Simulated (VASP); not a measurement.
Write the native input for VASP 6.6.1 that does the following.

* Task: density of states
* Functional: PBE
* Dispersion: dDsC
* Potentials or basis: VASP PAW PBE potentials, release 64 (W_sv, Co)
* Cutoff: 520 eV
* k mesh: 6 × 6 × 6
* Occupations: fermi-dirac, width 0.1 eV
* Spin: collinear spin, ferrimagnetic start, spin-orbit coupling
* Starting moments: [[0.0, 0.0, 0.0], [1.155, 1.155, 1.155], [-0.577, -0.577, -0.577], [1.155, 1.155, 1.155]] μB
* Hubbard terms: Co d U = 3 eV, W d U = 4.5 eV
* k mesh for the DOS: 9 × 9 × 9
* Occupations for the DOS: tetrahedron
* Further INCAR settings: ALGO = Normal; EDIFF = 1e-06

The system is Co3W.

```xyz
4
Lattice="3.5621 -0.0439 0.0099 -0.0439 3.5732 -0.0937 0.0099 -0.0937 3.5683" Properties=species:S:1:pos:R:3 pbc="T T T"
W     0.0000    0.0000    0.0000
Co   -0.0170    1.7398    1.7373
Co    1.7860   -0.0688    1.7891
Co    1.7591    1.7647   -0.0419
```

The cell comes from a database or a generator and needn't be the stable form of this composition.

The cell isn't the ideal one: cell strained at random at fixed volume.

One way to write it, as run:

POSCAR

```
Co3W
1.0
    3.5621280000     -0.0438600000      0.0099220000
   -0.0438600000      3.5731700000     -0.0936700000
    0.0099220000     -0.0936700000      3.5683460000
W Co
1 3
Cartesian
    0.0000000000      0.0000000000      0.0000000000
   -0.0169690000      1.7397500000      1.7373380000
    1.7860250000     -0.0687650000      1.7891340000
    1.7591340000      1.7646550000     -0.0418740000
```

INCAR.step1

```
SYSTEM = Co3W
PREC = Accurate ; ENCUT = 520
EDIFF = 1E-6 ; ISMEAR = -1
SIGMA = 0.1 ; LREAL = .FALSE.
LASPH = .TRUE. ; NELM = 120
ALGO = Normal ; ISIF = 2
LWAVE = .FALSE. ; LCHARG = .TRUE.
MAGMOM = 0 0 0 1.155 1.155 1.155 -0.577 -0.577 -0.577 1.155 1.155 1.155 ; LSORBIT = .TRUE.
GGA_COMPAT = .FALSE. ; LORBMOM = .TRUE.
LMAXMIX = 4 ; LDAU = .TRUE.
LDAUTYPE = 2 ; LDAUL = 2 2
LDAUU = 4.5 3 ; LDAUJ = 0 0
LDAUPRINT = 1 ; GGA = PE
IVDW = 4
```

KPOINTS.step1

```
Automatic mesh
0
G
  6 6 6
  0 0 0
```

INCAR.step2

```
SYSTEM = Co3W
PREC = Accurate ; ENCUT = 520
EDIFF = 1E-6 ; ISMEAR = -5
SIGMA = 0.1 ; LREAL = .FALSE.
LASPH = .TRUE. ; NELM = 120
ALGO = Normal ; ISIF = 2
LWAVE = .FALSE. ; LCHARG = .FALSE.
MAGMOM = 0 0 0 1.155 1.155 1.155 -0.577 -0.577 -0.577 1.155 1.155 1.155 ; LORBIT = 11
LSORBIT = .TRUE. ; GGA_COMPAT = .FALSE.
LORBMOM = .TRUE. ; LMAXMIX = 4
LDAU = .TRUE. ; LDAUTYPE = 2
LDAUL = 2 2 ; LDAUU = 4.5 3
LDAUJ = 0 0 ; LDAUPRINT = 1
GGA = PE ; IVDW = 4
NEDOS = 2001 ; ICHARG = 11
```

KPOINTS.step2

```
Automatic mesh
0
G
  9 9 9
  0 0 0
```

Potentials or basis: VASP PAW PBE potentials, release 64 (W_sv, Co).

Command:

```console
$ cat potpaw_PBE.64/W_sv/POTCAR potpaw_PBE.64/Co/POTCAR > POTCAR
$ cp INCAR.step1 INCAR
$ cp KPOINTS.step1 KPOINTS
$ mpirun -np 1 vasp_ncl > vasp.out
$ cp INCAR.step2 INCAR
$ cp KPOINTS.step2 KPOINTS
$ mpirun -np 1 vasp_ncl > vasp.out
```

It gave:

* Net moment: 1.20 μB per cell
* Valence electrons inside the program's atomic spheres: W 11.94; Co 8.60
* Hirshfeld charges: W +0.27; Co -0.09 e
* Dispersion energy per atom: -0.334 eV

Caveat: the U is typed as a test and isn't derived for this compound.

Wall time 59 min on 1 thread of Intel(R) Xeon(R) Platinum 8488C (Sapphire Rapids) (shared host), peak memory 1.1 GiB.
